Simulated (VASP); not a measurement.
# Band gap of Sr2TaGaO6: cutoff, mesh and cell, part 2 of 2

Aim: test what besides the functional moves the gap of Sr2TaGaO6. The starting structure is a measured crystal structure from the Crystallography Open Database. The atoms were first relaxed with LDA in that cell, in a run that isn't shown, and the relaxed structure is the one below.

VASP 6.6.1.

Results so far: reference 4.025 eV; cell and atoms relaxed by LDA 4.116 eV.

### Step 4. Bands with no band path

Level of this step: LDA; plane waves and PAW (Ta_pv, Sr_sv, Ga_d, O) (VASP).

Against step 2 the input has no band path (also changed: NBANDS).

INCAR

```
SYSTEM = Sr2TaGaO6
PREC = Accurate
ENCUT = 460
EDIFF = 1E-06
NELM = 100
ISMEAR = 0
SIGMA = 0.03
LREAL = .FALSE.
ALGO = Normal
GGA = CA
NBANDS = 50
LASPH = .TRUE.
LORBIT = 11
LWAVE = .FALSE.
LCHARG = .FALSE.
KPAR = 16
```

POSCAR

```
Sr2TaGaO6
1.0
   -2.7876950000      2.7876950000      3.9474500000
    2.7876950000     -2.7876950000      3.9474500000
    2.7876950000      2.7876950000     -3.9474500000
Ta Sr Ga O
1 2 1 6
Direct
    0.5000000000      0.5000000000      0.0000000000
    0.2500000000      0.7500000000      0.5000000000
    0.7500000000      0.2500000000      0.5000000000
    0.0000000000      0.0000000000      0.0000000000
    0.7174355653      0.2185967443      0.9360323096
    0.7814032557      0.7174355653      0.4988388209
    0.2825644347      0.7814032557      0.0639676904
    0.2185967443      0.2825644347      0.5011611791
    0.7503241146      0.7503241146      0.0000000000
    0.2496758854      0.2496758854      0.0000000000
```

KPOINTS

```
Automatic mesh
0
Gamma
6 6 6
0 0 0
```

PAW data sets: Ta_pv, Sr_sv, Ga_d and O (LDA family, release 64).

On the command line:

```sh
mpirun -np 16 vasp_std
```

Output:

```text
[... set-up lines as in an earlier step ...]
 entering main loop
       N       E                     dE             d eps       ncg     rms          rms(c)
DAV:   1     0.830196900192E+03    0.83020E+03   -0.37736E+04  3980   0.185E+03
DAV:   2     0.100022239135E+02   -0.82019E+03   -0.77346E+03  4192   0.519E+02
DAV:   3    -0.908611757691E+02   -0.10086E+03   -0.99123E+02  4640   0.161E+02
DAV:   4    -0.955666826807E+02   -0.47055E+01   -0.46706E+01  4720   0.353E+01
[...]
DAV:  12    -0.835836681589E+02    0.74635E-05   -0.14405E-04  5160   0.626E-02    0.208E-02
DAV:  13    -0.835836651762E+02    0.29827E-05   -0.15688E-05  5384   0.255E-02    0.690E-03
DAV:  14    -0.835836649022E+02    0.27407E-06   -0.29986E-06  3736   0.918E-03
   1 F= -.83583665E+02 E0= -.83583665E+02  d E =-.743911E-24
```

Elapsed: 16 s, on 16 MPI ranks of Intel Xeon 6975P-C (Granite Rapids), shared host; peak memory 5.4 GiB; 3.3 min of CPU time.

From OUTCAR (step 4):

```text
  Total       -5.0740792     -5.0740792     -4.0760309     -0.0000000     -0.0000000      0.0000000
  in kB      -66.2522578    -66.2522578    -53.2207401     -0.0000003     -0.0000000      0.0000000
  external PRESSURE =     -61.9084185 kB  Pullay stress =       0.0000000 kB

 POSITION                                       TOTAL-FORCE (eV/Angst)
 -----------------------------------------------------------------------------------
      0.00000      0.00000      3.94745         0.000000      0.000000      0.000000
      2.78770     -0.00000      1.97372         0.000000      0.000000      0.000000
     -0.00000      2.78770      1.97372         0.000000      0.000000      0.000000
      0.00000      0.00000      0.00000         0.000000      0.000000      0.000000
      1.21876      3.99998      0.00000         0.000550     -0.000309      0.000000
      1.21229      1.56893      3.94745        -0.000309     -0.000550      0.000000
      1.56893     -1.21229      3.94745        -0.000550      0.000309     -0.000000
      1.57541      1.21876     -0.00000         0.000309      0.000550     -0.000000
      0.00000      0.00000      5.92373         0.000000      0.000000     -0.004581
      0.00000      0.00000      1.97117         0.000000      0.000000      0.004581
 -----------------------------------------------------------------------------------
    total drift:                               -0.000000     -0.000000      0.000000

  FREE ENERGIE OF THE ION-ELECTRON SYSTEM (eV)
  ---------------------------------------------------
  free  energy   TOTEN  =       -83.5836649022 eV

  energy  without entropy=      -83.5836649022  energy(sigma->0) =      -83.58366490

[... 1 part as in an earlier step ...]

[... 2 further parts left out ...]
[key lines of the parts left out:]
E-fermi :   3.0811
```

With no band path the gap is 4.025 eV, +0.000 eV from the reference, read on the mesh alone.

### Step 5. Bands with a cutoff of 640 eV

Against step 2 the input has ENCUT = 640.

INCAR, as its differences from that of step 4:

```diff
@@ -2,3 +2,3 @@
 PREC = Accurate
-ENCUT = 460
+ENCUT = 640
 EDIFF = 1E-06
@@ -10,3 +10,3 @@
 GGA = CA
-NBANDS = 50
+NBANDS = 64
 LASPH = .TRUE.
```

POSCAR is that of step 4.

KPOINTS is that of step 4.

KPOINTS_OPT

```
Line mode
8
Line-mode
Reciprocal
  0.00000000   0.00000000   0.00000000 GAMMA
  0.00000000   0.00000000   0.50000000 X

  0.00000000   0.00000000   0.50000000 X
 -0.24936026   0.24936026   0.50000000 Y

 -0.24936026   0.24936026   0.50000000 Y
 -0.37468013   0.37468013   0.37468013 S

 -0.37468013   0.37468013   0.37468013 S
  0.00000000   0.00000000   0.00000000 GAMMA

  0.00000000   0.00000000   0.00000000 GAMMA
  0.50000000   0.50000000  -0.50000000 Z

  0.50000000   0.50000000  -0.50000000 Z
  0.37468013   0.62531987  -0.37468013 S1

  0.37468013   0.62531987  -0.37468013 S1
  0.00000000   0.50000000   0.00000000 N

  0.00000000   0.50000000   0.00000000 N
  0.25000000   0.25000000   0.25000000 P

  0.25000000   0.25000000   0.25000000 P
  0.50000000   0.50000000  -0.24936026 Y1

  0.50000000   0.50000000  -0.24936026 Y1
  0.50000000   0.50000000  -0.50000000 Z

  0.00000000   0.00000000   0.50000000 X
  0.25000000   0.25000000   0.25000000 P
```

On the command line:

```sh
mpirun -np 16 vasp_std
```

Output:

```text
[... set-up lines as in an earlier step ...]
 entering main loop
       N       E                     dE             d eps       ncg     rms          rms(c)
DAV:   1     0.863263638636E+03    0.86326E+03   -0.43283E+04  5440   0.180E+03
DAV:   2     0.283153273713E+02   -0.83495E+03   -0.74853E+03  4920   0.521E+02
DAV:   3    -0.888526958813E+02   -0.11717E+03   -0.11415E+03  5568   0.156E+02
DAV:   4    -0.955930432532E+02   -0.67403E+01   -0.66801E+01  6344   0.345E+01
[...]
DAV:  12    -0.835895629274E+02   -0.88108E-05   -0.75306E-05  6280   0.432E-02    0.269E-02
DAV:  13    -0.835895590872E+02    0.38402E-05   -0.13742E-05  5720   0.195E-02    0.909E-03
DAV:  14    -0.835895587238E+02    0.36342E-06   -0.28141E-06  5048   0.889E-03
   1 F= -.83589559E+02 E0= -.83589559E+02  d E =-.175861E-39
 Start KPOINTS_OPT (optional k-point list driver)
k-point batch [1-36\88]
       N       E                     dE             ncg
DAV:   1     0.962586842496E+04   -0.48766E+05     5384
DAV:   2    -0.199210105652E+05   -0.29547E+05     4872
DAV:   3    -0.241890753056E+05   -0.42681E+04     5768
DAV:   4    -0.244320193455E+05   -0.24294E+03     6240
DAV:   5    -0.244404404514E+05   -0.84211E+01     6824
DAV:   6    -0.244405642433E+05   -0.12379E+00     6000
DAV:   7    -0.244405668283E+05   -0.25850E-02     6816
DAV:   8    -0.244405668827E+05   -0.54388E-04     5608
DAV:   9    -0.244405668835E+05   -0.82315E-06     4248
[...]
k-point batch [73-88\88]
       N       E                     dE             ncg
DAV:   1     0.484488190563E+05   -0.33894E+05     2456
DAV:   2     0.355362489084E+05   -0.12913E+05     2176
DAV:   3     0.337112017973E+05   -0.18250E+04     2520
DAV:   4     0.335973585828E+05   -0.11384E+03     2856
DAV:   5     0.335935604815E+05   -0.37981E+01     2912
DAV:   6     0.335934915015E+05   -0.68980E-01     2896
DAV:   7     0.335934903299E+05   -0.11716E-02     2896
DAV:   8     0.335934903148E+05   -0.15115E-04     2616
DAV:   9     0.335934903145E+05   -0.25091E-06     1872
```

The job ended after 77 s (16 MPI ranks; peak memory 12 GiB).

From OUTCAR (step 5):

```text
  Total       -4.7153838     -4.7153838     -3.7242060      0.0000000     -0.0000000      0.0000000
  in kB      -61.5687721    -61.5687721    -48.6269616      0.0000004     -0.0000000      0.0000000
  external PRESSURE =     -57.2548353 kB  Pullay stress =       0.0000000 kB

 POSITION                                       TOTAL-FORCE (eV/Angst)
 -----------------------------------------------------------------------------------
      0.00000      0.00000      3.94745        -0.000000     -0.000000      0.000000
      2.78770     -0.00000      1.97372        -0.000000     -0.000000      0.000000
     -0.00000      2.78770      1.97372        -0.000000     -0.000000      0.000000
      0.00000      0.00000      0.00000        -0.000000     -0.000000      0.000000
      1.21876      3.99998      0.00000         0.002784     -0.001029      0.000000
      1.21229      1.56893      3.94745        -0.001029     -0.002784      0.000000
      1.56893     -1.21229      3.94745        -0.002784      0.001029      0.000000
      1.57541      1.21876     -0.00000         0.001029      0.002784     -0.000000
      0.00000      0.00000      5.92373         0.000000      0.000000     -0.006892
      0.00000      0.00000      1.97117        -0.000000     -0.000000      0.006892
 -----------------------------------------------------------------------------------
    total drift:                               -0.000000     -0.000000     -0.000000

  FREE ENERGIE OF THE ION-ELECTRON SYSTEM (eV)
  ---------------------------------------------------
  free  energy   TOTEN  =       -83.5895587238 eV

  energy  without entropy=      -83.5895587238  energy(sigma->0) =      -83.58955872

[... 1 part as in an earlier step ...]

[... 2 further parts left out ...]
[key lines of the parts left out:]
E-fermi :   3.1469
```

With a cutoff of 640 eV the gap is 4.025 eV, +0.000 eV from the reference.

### Step 6. Bands with an 8×8×8 mesh

Against step 2 the input has an 8×8×8 mesh.

INCAR, as its differences from that of step 5:

```diff
@@ -2,3 +2,3 @@
 PREC = Accurate
-ENCUT = 640
+ENCUT = 460
 EDIFF = 1E-06
```

POSCAR is that of step 5.

KPOINTS

```
Automatic mesh
0
Gamma
8 8 8
0 0 0
```

KPOINTS_OPT is that of step 5.

On the command line:

```sh
mpirun -np 16 vasp_std
```

Output:

```text
[... set-up lines as in an earlier step ...]
 entering main loop
       N       E                     dE             d eps       ncg     rms          rms(c)
DAV:   1     0.741264236374E+03    0.74126E+03   -0.35642E+04 11656   0.144E+03
DAV:   2     0.645570121301E+01   -0.73481E+03   -0.66080E+03 10976   0.445E+02
DAV:   3    -0.905653338769E+02   -0.97021E+02   -0.94842E+02 12264   0.134E+02
DAV:   4    -0.956428237633E+02   -0.50775E+01   -0.50356E+01 13808   0.289E+01
[...]
DAV:  12    -0.835836901559E+02   -0.87234E-05   -0.74437E-05 13608   0.429E-02    0.277E-02
DAV:  13    -0.835836862662E+02    0.38897E-05   -0.13086E-05 12208   0.189E-02    0.979E-03
DAV:  14    -0.835836858564E+02    0.40983E-06   -0.32077E-06 11424   0.919E-03
   1 F= -.83583686E+02 E0= -.83583686E+02  d E =-.666921E-19
 Start KPOINTS_OPT (optional k-point list driver)
k-point batch [1-78\88]
       N       E                     dE             ncg
DAV:   1     0.103395759485E+05   -0.12013E+06    11728
DAV:   2    -0.451352491010E+05   -0.55475E+05    10888
DAV:   3    -0.526304299618E+05   -0.74952E+04    12536
DAV:   4    -0.530385951455E+05   -0.40817E+03    13992
DAV:   5    -0.530511426325E+05   -0.12547E+02    14416
DAV:   6    -0.530513353076E+05   -0.19268E+00    13544
DAV:   7    -0.530513387125E+05   -0.34049E-02    14368
DAV:   8    -0.530513387743E+05   -0.61777E-04    12104
DAV:   9    -0.530513387752E+05   -0.93367E-06     9072
k-point batch [79-88\88]
       N       E                     dE             ncg
DAV:   1     0.120473319841E+06   -0.18992E+05     1496
DAV:   2     0.113316276956E+06   -0.71570E+04     1384
DAV:   3     0.112359469827E+06   -0.95681E+03     1624
DAV:   4     0.112308617325E+06   -0.50853E+02     1848
DAV:   5     0.112307218362E+06   -0.13990E+01     1792
DAV:   6     0.112307195251E+06   -0.23110E-01     1792
DAV:   7     0.112307194873E+06   -0.37794E-03     1832
DAV:   8     0.112307194868E+06   -0.55322E-05     1584
DAV:   9     0.112307194868E+06   -0.82495E-07     1192
```

It took 55 s on 16 MPI ranks; peak memory 12 GiB.

Parts of OUTCAR (step 6):

```text
  Total       -5.0672807     -5.0672807     -4.0684682      0.0000000     -0.0000000      0.0000000
  in kB      -66.1634896    -66.1634896    -53.1219944      0.0000001     -0.0000000      0.0000000
  external PRESSURE =     -61.8163246 kB  Pullay stress =       0.0000000 kB

 POSITION                                       TOTAL-FORCE (eV/Angst)
 -----------------------------------------------------------------------------------
      0.00000      0.00000      3.94745        -0.000000     -0.000000      0.000000
      2.78770     -0.00000      1.97372        -0.000000     -0.000000     -0.000000
     -0.00000      2.78770      1.97372        -0.000000     -0.000000      0.000000
      0.00000      0.00000      0.00000        -0.000000     -0.000000     -0.000000
      1.21876      3.99998      0.00000         0.000504     -0.000187      0.000000
      1.21229      1.56893      3.94745        -0.000187     -0.000504     -0.000000
      1.56893     -1.21229      3.94745        -0.000504      0.000187      0.000000
      1.57541      1.21876     -0.00000         0.000187      0.000504      0.000000
      0.00000      0.00000      5.92373        -0.000000      0.000000     -0.004464
      0.00000      0.00000      1.97117        -0.000000      0.000000      0.004464
 -----------------------------------------------------------------------------------
    total drift:                               -0.000000     -0.000000      0.000000

  FREE ENERGIE OF THE ION-ELECTRON SYSTEM (eV)
  ---------------------------------------------------
  free  energy   TOTEN  =       -83.5836858564 eV

  energy  without entropy=      -83.5836858564  energy(sigma->0) =      -83.58368586

[... 1 part as in an earlier step ...]

[... 2 further parts left out ...]
[key lines of the parts left out:]
E-fermi :   3.0527
```

With an 8×8×8 mesh the gap is 4.025 eV, +0.000 eV from the reference.

### Step 7. Comparison

```
                          run  gap (eV)  change (eV)  core minutes
                    reference     4.025            -          12.0
cell and atoms relaxed by LDA     4.116        0.091          12.0
                 no band path     4.025          0.0          4.21
           a cutoff of 640 eV     4.025          0.0          20.5
                an 8×8×8 mesh     4.025          0.0          14.7
```

Core minutes are wall time times ranks of the run shown, on a shared host.

### Step 8. What came out

```json
{
 "reference gap": "4.025 eV",
 "gap with cell and atoms relaxed by LDA": "4.116 eV",
 "gap with no band path": "4.025 eV",
 "gap with a cutoff of 640 eV": "4.025 eV",
 "gap with an 8×8×8 mesh": "4.025 eV"
}
```

In words: Among the runs that read a gap along the path, the one with cell and atoms relaxed by LDA moves it most, by +0.091 eV. On finer settings it changes by +0.000 eV with a cutoff of 640 eV and +0.000 eV with an 8×8×8 mesh. The functional's own error isn't tested here. Further runs on this material are not shown.

[Lines on the potential files, build, host, timing and source positions are cut from VASP's logs without a mark.]

[Logs are printed without paths, hosts, clocks, repeated set-up lines and the standing remarks that a program may print on its own settings, such as how far it seeks lower states.]

[Hosts, paths, dates, database ids (printed as entryN), source tags and the programs' standing remarks are cut or masked in the printed files.]
